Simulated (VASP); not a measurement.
# YTe (P-6m2) in VASP: a series of runs

Runs on YTe. Level: PBEsol. Tasks: single point.

Everything below comes from runs of VASP 6.6.1. Logs are shortened: lines on timing, memory, paths and dates and some standing lists are left out, and cuts for length are marked.

## 1. The cell of the first run

It takes space group P-6m2 (No. 187, hexagonal). The conventional cell has a = 4.342 Å, b = 4.342 Å, c = 4.292 Å, α = 90.00°, β = 90.00°, γ = 120.00°. Within 4.4 Å of Y (site symmetry -6m2) lie 6 Te at 3.30 Å and 8 Y at 4.29 to 4.34 Å. Within 4.4 Å of Te (site symmetry -6m2) lie 6 Y at 3.30 Å and 8 Te at 4.29 to 4.34 Å.

## 2. Single point, PBEsol

Input file INCAR:

```
  ALGO = Normal
  EDIFF = 1E-7
  ENCUT = 520
  GGA = PS
  ISIF = 2
  ISMEAR = 0
  LASPH = True
  LCHARG = False
  LREAL = False
  LWAVE = False
  NBANDS = 16
  NELM = 60
  PREC = Accurate
  SIGMA = 0.1
```

Input file KPOINTS:

```
k-points
0
Gamma
  12 12 10
```

Input file POSCAR:

```
YTe
1.0
    4.3421690735      0.0000000000      0.0000000000
   -2.1710845368      3.7604287252      0.0000000000
    0.0000000000      0.0000000000      4.2920510384
Y Te
1 1
Direct
    0.3333333333      0.6666666667      0.0000000000
    0.6666666667      0.3333333333      0.5000000000
```

Potentials or basis: VASP PAW PBE potentials, release 64 (Y_sv, Te).

Run with:

```
cat potpaw_PBE.64/Y_sv/POTCAR potpaw_PBE.64/Te/POTCAR > POTCAR
mpirun -np 1 vasp_std > vasp.out
```

OUTCAR:

```text
EDIFF = 1E-7
   ENCUT = 520
   GGA = PS
   ISIF = 2
   ISMEAR = 0
   LASPH = True
   LREAL = False
   NELM = 60
   PREC = Accurate

 ion  position               nearest neighbor table
   1  0.333  0.667  0.000-   2 3.30   2 3.30   2 3.30   2 3.30   2 3.30   2 3.30
   2  0.667  0.333  0.500-   1 3.30   1 3.30   1 3.30   1 3.30   1 3.30   1 3.30

  LATTYP: Found a hexagonal cell.
 ALAT       =     4.3421690735
 C/A-ratio  =     0.9884578343

  Lattice vectors:

 A1 = (   4.3421690735,   0.0000000000,   0.0000000000)
 A2 = (  -2.1710845368,   3.7604287252,   0.0000000000)
 A3 = (   0.0000000000,   0.0000000000,   4.2920510384)

Analysis of symmetry for initial positions (statically):
=====================================================================
 Subroutine PRICEL returns:
 Original cell was already a primitive cell.

 Routine SETGRP: Setting up the symmetry group for a
 hexagonal supercell.

 Subroutine GETGRP returns: Found 12 space group operations
 (whereof 12 operations were pure point group operations)
 out of a pool of 24 trial point group operations.

The static configuration has the point symmetry D_3h.

Analysis of symmetry for dynamics (positions and initial velocities):
=====================================================================
 Subroutine PRICEL returns:
 Original cell was already a primitive cell.

 Routine SETGRP: Setting up the symmetry group for a
 hexagonal supercell.

 Subroutine GETGRP returns: Found 12 space group operations
 (whereof 12 operations were pure point group operations)
 out of a pool of 24 trial point group operations.

The dynamic configuration has the point symmetry D_3h.

 Subroutine INISYM returns: Found 12 space group operations
 (whereof 12 operations are pure point group operations),
 and found     1 'primitive' translations

----------------------------------------------------------------------------------------

                                     Primitive cell

  volume of cell :      70.0824

  direct lattice vectors                    reciprocal lattice vectors
     4.342169074  0.000000000  0.000000000     0.230299646  0.132963563  0.000000000
    -2.171084537  3.760428725  0.000000000     0.000000000  0.265927125  0.000000000
     0.000000000  0.000000000  4.292051038     0.000000000  0.000000000  0.232988842

  length of vectors
     4.342169074  4.342169074  4.292051038     0.265927125  0.265927125  0.232988842

  position of ions in fractional coordinates (direct lattice)
     0.333333333  0.666666667  0.000000000
     0.666666667  0.333333333  0.500000000

  ion indices of the primitive-cell ions
   primitive index   ion index
                 1           1
                 2           2

----------------------------------------------------------------------------------------

 KPOINTS: k-points

Automatic generation of k-mesh.
 Grid dimensions read from file:
 generate k-points for:   12   12   10

 Generating k-lattice:

  Cartesian coordinates                     Fractional coordinates (reciprocal lattice)
     0.019191637  0.011080297  0.000000000     0.083333333  0.000000000  0.000000000
     0.000000000  0.022160594  0.000000000     0.000000000  0.083333333  0.000000000
     0.000000000  0.000000000  0.023298884     0.000000000  0.000000000  0.100000000

  Length of vectors
     0.022160594  0.022160594  0.023298884

  Shift w.r.t. Gamma in fractional coordinates (k-lattice)
     0.000000000  0.000000000  0.000000000

 Subroutine IBZKPT returns following result:
 ===========================================

 Found    114 irreducible k-points:

 Following reciprocal coordinates:
            Coordinates               Weight
  0.000000  0.000000  0.000000      1.000000
  0.083333  0.000000  0.000000      6.000000
  0.166667  0.000000  0.000000      6.000000
  0.250000  0.000000  0.000000      6.000000
  0.333333  0.000000  0.000000      6.000000
  0.416667  0.000000  0.000000      6.000000
[... 16 lines left out ...]
  0.250000  0.000000  0.100000     12.000000
  0.333333  0.000000  0.100000     12.000000
 [... further k-points ...]
   k-points           NKPTS =    114   k-points in BZ     NKDIM =    114   number of bands    NBANDS=     16
   number of dos      NEDOS =    301   number of ions     NIONS =      2
   total plane-waves  NPLWV =  32768
   dimension x,y,z NGX =    32 NGY =   32 NGZ =   32
   dimension x,y,z NGXF=    64 NGYF=   64 NGZF=   64
   ions per type =               1   1
   NGX,Y,Z   is equivalent  to a cutoff of  12.25, 12.25, 12.39 a.u.
   NGXF,Y,Z  is equivalent  to a cutoff of  24.50, 24.50, 24.79 a.u.
 SYSTEM =  unknown system
   PREC   = accura    normal or accurate (medium, high low for compatibility)
   ISTART =      0    job   : 0-new  1-cont  2-samecut
   ICHARG =      2    charge: 1-file 2-atom 10-const
   ISPIN  =      1    spin polarized calculation?
   LNONCOLLINEAR =      F non collinear calculations
   LSORBIT =      F    spin-orbit coupling
   LASPH  =      T    aspherical Exc in radial PAW
   ENCUT  =  520.0 eV  38.22 Ry    6.18 a.u.   8.07  8.07  7.98*2*pi/ulx,y,z
   NELM   =     60;   NELMIN=  2; NELMDL= -5     # of ELM steps
   EDIFF  = 0.1E-06   stopping-criterion for ELM
   LREAL  =      F    real-space projection
   EDIFFG = 0.1E-05   stopping-criterion for IOM
   NSW    =      0    number of steps for IOM
   IBRION =     -1    ionic relax: 0-MD 1-quasi-New 2-CG
   NFREE  =      0    steps in history (QN), initial steepest desc. (CG)
   ISIF   =      2    stress and relaxation
   ISYM   =      2    0-nonsym 1-usesym 2-fastsym
   POTIM  = 0.5000    time-step for ionic-motion
   TEBEG  =    0.0;   TEEND  =   0.0 temperature during run
   PSTRESS=    0.0 pullay stress
   NELECT =      17.0000    total number of electrons
   NUPDOWN=      -1.0000    fix difference up-down
   EMIN   =  10.00;   EMAX   =-10.00  energy-range for DOS
   EFERMI =   0.00;   METHOD = LEGACY
   ISMEAR =     0;   SIGMA  =   0.10  broadening in eV -4-tet -1-fermi 0-gaus
   EFERMI_NEDOS =   21; number of points for ismear=-14 and -15
   IALGO  =     38    algorithm
   IMIX   =      4    mixing-type and parameters
     AMIX     =   0.40;   BMIX     =  1.00
     AMIX_MAG =   1.60;   BMIX_MAG =  1.00
  volume/ion in A,a.u.               =      35.04       236.47
  Fermi-wavevector in a.u.,A,eV,Ry     =   1.020990  1.929391 14.182993  1.042421
  Thomas-Fermi vector in A             =   2.154590
   LORBIT       =      0    0 simple, 1 ext, 2 COOP (PROOUT), +10 PAW based schemes
   GGA     = PS    functional components
   LHFCALC =     F    Hartree Fock is set to
   AEXX    =    0.0000 exact exchange contribution
   IVDW    =     0    specifies the selected vdW correction
   LEPSILON=     F    determine dielectric tensor
   LRPA    =     F    only Hartree local field effects (RPA)
 non-spin polarized calculation
 Gauss-broadening in eV      SIGMA  =   0.10
  energy-cutoff  :      520.00
  volume of cell :       70.08
 maximum number of plane-waves:      1912
   NGX = 17   NGY = 17   NGZ = 15

 number of electron      17.0000002 magnetization

 Free energy of the ion-electron system (eV)
  ---------------------------------------------------
  ext. energy  EPLUGINS =         0.00000000
  ---------------------------------------------------
  free energy    TOTEN  =       -12.60775365 eV

  energy without entropy =      -12.59271051  energy(sigma->0) =      -12.60023208

 E-fermi :   4.5683     XC(G=0):  -9.1540

 val. band max:        4.5575950132   @ k =   0.2500   0.2500   0.4000
 cond. band min:       4.5702545614   @ k =   0.2500   0.0000   0.4000
 fundamental gap:      0.0126595482
 Fermi energy:         4.5682553978

 k-point     1 :       0.0000    0.0000    0.0000
  band No.  band energies     occupation
      1     -39.2158      2.00000
      2     -19.1511      2.00000
      3     -19.1511      2.00000
      4     -19.1469      2.00000
      5      -7.3842      2.00000
      6       2.4671      2.00000
[... 8 lines left out ...]
     15      10.0640      0.00000
     16      10.6293      0.00000

 k-point     2 :       0.0833    0.0000    0.0000
  band No.  band energies     occupation
      1     -39.2156      2.00000
      2     -19.1557      2.00000
      3     -19.1522      2.00000
      4     -19.1463      2.00000
      5      -7.3465      2.00000
      6       2.1612      2.00000
[... 8 lines left out ...]
     15       9.9388      0.00000
     16      10.8224      0.00000

 k-point     3 :       0.1667    0.0000    0.0000
  band No.  band energies     occupation
      1     -39.2150      2.00000
      2     -19.1682      2.00000
      3     -19.1551      2.00000
      4     -19.1444      2.00000
      5      -7.2403      2.00000
      6       1.5064      2.00000
[... 8 lines left out ...]
     15       9.9244      0.00000
     16      11.3535      0.00000

 k-point     4 :       0.2500    0.0000    0.0000
  band No.  band energies     occupation
      1     -39.2142      2.00000
      2     -19.1852      2.00000
      3     -19.1590      2.00000
      4     -19.1420      2.00000
      5      -7.0872      2.00000
      6       0.8263      2.00000
[... 8 lines left out ...]
     15      10.1965      0.00000
     16      11.3260      0.00000
[... 324 lines left out ...]
 k-point    22 :       0.1667    0.0000    0.1000
  band No.  band energies     occupation
      1     -39.2148      2.00000
      2     -19.1676      2.00000
      3     -19.1545      2.00000
      4     -19.1500      2.00000
      5      -7.2001      2.00000
      6       1.4943      2.00000
[... 8 lines left out ...]
     15       9.7982      0.00000
     16      11.2414      0.00000

 k-point    23 :       0.2500    0.0000    0.1000
  band No.  band energies     occupation
      1     -39.2140      2.00000
      2     -19.1845      2.00000
      3     -19.1585      2.00000
      4     -19.1473      2.00000
      5      -7.0538      2.00000
      6       0.8601      2.00000
[... 8 lines left out ...]
     15       9.8415      0.00000
     16      11.2970      0.00000

 k-point    24 :       0.3333    0.0000    0.1000
  band No.  band energies     occupation
      1     -39.2132      2.00000
      2     -19.2012      2.00000
      3     -19.1624      2.00000
      4     -19.1447      2.00000
      5      -6.8972      2.00000
      6       0.3060      2.00000
[... 8 lines left out ...]
     15       9.7159      0.00000
     16      11.4010      0.00000

 [... further k-points ...]

------------------------ aborting loop because EDIFF is reached ----------------------------------------

  FORCE on cell =-STRESS in cart. coord.  units (eV):
  Direction    XX          YY          ZZ          XY          YZ          ZX
  --------------------------------------------------------------------------------------
  -------------------------------------------------------------------------------------
  Total       -3.6289032     -3.6289032     -4.5675153      0.0000000     -0.0000000      0.0000000
  in kB      -82.9615756    -82.9615756   -104.4195044      0.0000000     -0.0000000      0.0000000
  external PRESSURE =     -90.1142186 kB  Pullay stress =       0.0000000 kB

 VOLUME and BASIS-vectors are now :
 -----------------------------------------------------------------------------
  energy-cutoff  :      520.00
  volume of cell :       70.08
      direct lattice vectors                 reciprocal lattice vectors
     4.342169074  0.000000000  0.000000000     0.230299646  0.132963563  0.000000000
    -2.171084537  3.760428725  0.000000000     0.000000000  0.265927125  0.000000000
     0.000000000  0.000000000  4.292051038     0.000000000  0.000000000  0.232988842

 POSITION                                       TOTAL-FORCE (eV/Angst)
 -----------------------------------------------------------------------------------
     -0.00000      2.50695      0.00000        -0.000000     -0.000000      0.000000
      2.17108      1.25348      2.14603         0.000000      0.000000      0.000000
 -----------------------------------------------------------------------------------
    total drift:                                0.000000     -0.000000     -0.000000

  FREE ENERGIE OF THE ION-ELECTRON SYSTEM (eV)
  ---------------------------------------------------
  free  energy   TOTEN  =       -12.6077536536 eV

  energy  without entropy=      -12.5927105077  energy(sigma->0) =      -12.60023208
```

It took 2.1 min on 1 thread of Oxide Virtual Turin-like, shared host; peak memory 0.26 GiB.

What came out:

- Free energy: -12.6078 eV
- Pressure: -9.0 GPa
- Band gap on the k mesh: zero (an odd number of electrons rules out a gap without spin polarisation)

Stress tensor (GPa, compression positive):
```
 -8.30   0.00   0.00
  0.00  -8.30   0.00
  0.00   0.00 -10.44
```

Caveat: the cell stands under tension; the PAW data sets were made with another functional, which shifts forces and pressure a little; spin-orbit coupling is left out, which moves the levels of the heavy elements.

## 3. Single point, PBEsol, collinear spin

This run uses another cell than the first one, of 29.70 Å³/atom.

Input file INCAR:

```
SYSTEM = YTe
ALGO = Fast
EDIFF = 1E-6
ENCUT = 520
GGA = PS
ISIF = 2
ISMEAR = 0
ISPIN = 2
LASPH = .True.
LCHARG = .True.
LELF = .True.
LMAXMIX = 4
LORBIT = 11
LREAL = .False.
LVHAR = .True.
LWAVE = .False.
MAGMOM = 0.31 0
NBANDS = 20
NELM = 150
PREC = Accurate
SIGMA = 0.1
```

Input file KPOINTS:

```
k-points
0
Gamma
  12 12 10
  0 0 0
```

Input file POSCAR:

```
YTe
1.0
    4.1090938522      0.0000000000      0.0000000000
   -2.0545469261      3.5585796626      0.0000000000
    0.0000000000      0.0000000000      4.0616660100
Y Te
1 1
Direct
    0.3333333300      0.6666666700      0.0000000000
    0.6666666700      0.3333333300      0.5000000000
```

Potentials or basis: VASP PAW PBE potentials, release 64 (Y_sv, Te).

Run with:

```
cat potpaw_PBE.64/Y_sv/POTCAR potpaw_PBE.64/Te/POTCAR > POTCAR
mpirun -np 1 vasp_std > vasp.out
```

Wall time 6 min (1 thread of Oxide Virtual Turin-like, shared host); peak memory 0.34 GiB.

The run converged. Its results:

```yaml
Free_energy: -13.0660 eV
Pressure: -2.8 GPa
Net_moment: 0.70 μB per cell
Site_moments: Y +0.36; Te -0.01 μB
Valence_electrons_inside_the_program's_atomic_spheres: Y 9.44; Te 3.48
```

Stress tensor (GPa, compression positive):
```
-2.51  0.00  0.00
 0.00 -2.51  0.00
 0.00  0.00 -3.28
```

Levels at points of the mesh, in eV from the Fermi level:
Spin up:
| k point | band 5 | band 6 | band 7 | band 8 | band 9 | band 10 | band 11 | band 12 | band 13 | band 14 |
| --- | --- | --- | --- | --- | --- | --- | --- | --- | --- | --- |
| (0.00, 0.00, 0.00) | -12.50 | -2.24 | -2.24 | -2.04 | -1.33 | 1.33 | 2.30 | 2.30 | 2.80 | 2.80 |
| (0.50, 0.00, 0.00) | -11.53 | -5.43 | -2.69 | -2.17 | -0.99 | 1.86 | 2.88 | 3.00 | 3.06 | 3.39 |
| (0.00, 0.00, 0.50) | -11.62 | -5.98 | -1.74 | -1.74 | 0.65 | 0.65 | 2.28 | 2.28 | 2.43 | 4.02 |
| (0.50, 0.00, 0.50) | -11.33 | -4.61 | -4.36 | -2.98 | -0.61 | 2.43 | 2.99 | 3.33 | 3.57 | 5.05 |
Spin down:
```tsv
k point	band 6	band 7	band 8	band 9	band 10	band 11
(0.00, 0.00, 0.00)	-2.07	-2.07	-1.95	-0.79	1.87	2.50
(0.50, 0.00, 0.00)	-5.25	-2.59	-2.10	-0.47	2.07	3.19
(0.00, 0.00, 0.50)	-5.66	-1.68	-1.68	1.14	1.14	2.46
(0.50, 0.00, 0.50)	-4.46	-4.26	-2.89	0.28	2.65	3.36
```

Caveat: the PAW data sets were made with another functional, which shifts forces and pressure a little; spin-orbit coupling is left out, which moves the levels of the heavy elements.
